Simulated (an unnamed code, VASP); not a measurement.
One calculation of MnSe, two programs

```
Mn Se
1.0
     0.00000    2.72000    2.72000
     2.72000    0.00000    2.72000
     2.72000    2.72000    0.00000
Mn Se
1 1
Direct
  0.00000 0.00000 0.00000
  0.50000 0.50000 0.50000
```

Alike in both runs: task single point; functional PBE; k mesh 12 × 12 × 12; occupations gaussian, width 0.05 eV; no spin polarisation.

```csv
,VASP,unnamed code
version,VASP 6.6.1,unnamed code
potentials or method,"VASP PAW PBE potentials, release 64 (Mn_pv, Se)","scalar-relativistic, plane waves, PAW"
plane-wave cutoff (eV),520,420
valence electrons in the cell,19,31
```

|  | VASP | unnamed code | unnamed code less VASP |
| --- | --- | --- | --- |
| gap on the k mesh at the Fermi level (eV) | none | none | - |
| pressure (GPa) | -18.0 | -18.1 | -0.10 |

A gap of «none» marks a metal or a gap that the smearing closes. The two sets of potentials don't hold the same shells in valence.

Caveats: so large a pressure means that the cell lies far from this level's equilibrium, or that cutoff or potentials fall short (VASP); the run has no spin polarisation; semilocal functionals often make such compounds metallic where correlation or magnetic order opens a gap, which also shifts bond lengths. Spin polarisation is off, so any magnetic state and its effect on volume and gap are missing. With open d or f shells a metallic result of PBE can be an artefact of self-interaction; +U or a hybrid may open a gap.

Cost of the runs:

- unnamed code: 1.6 s of wall time on 1 thread of an Intel Xeon 6975P-C (Granite Rapids), started by `dft run input.yaml --threads 1 --pin off --max-ram 2560MiB --backend cpu --events-out ev --progress --plain --runs-dir out`.

Each time is that of a single run on a host shared with other jobs, which can slow it. A time includes anything else that the run computed. The unnamed code was a development build. These times show the scale of the cost.
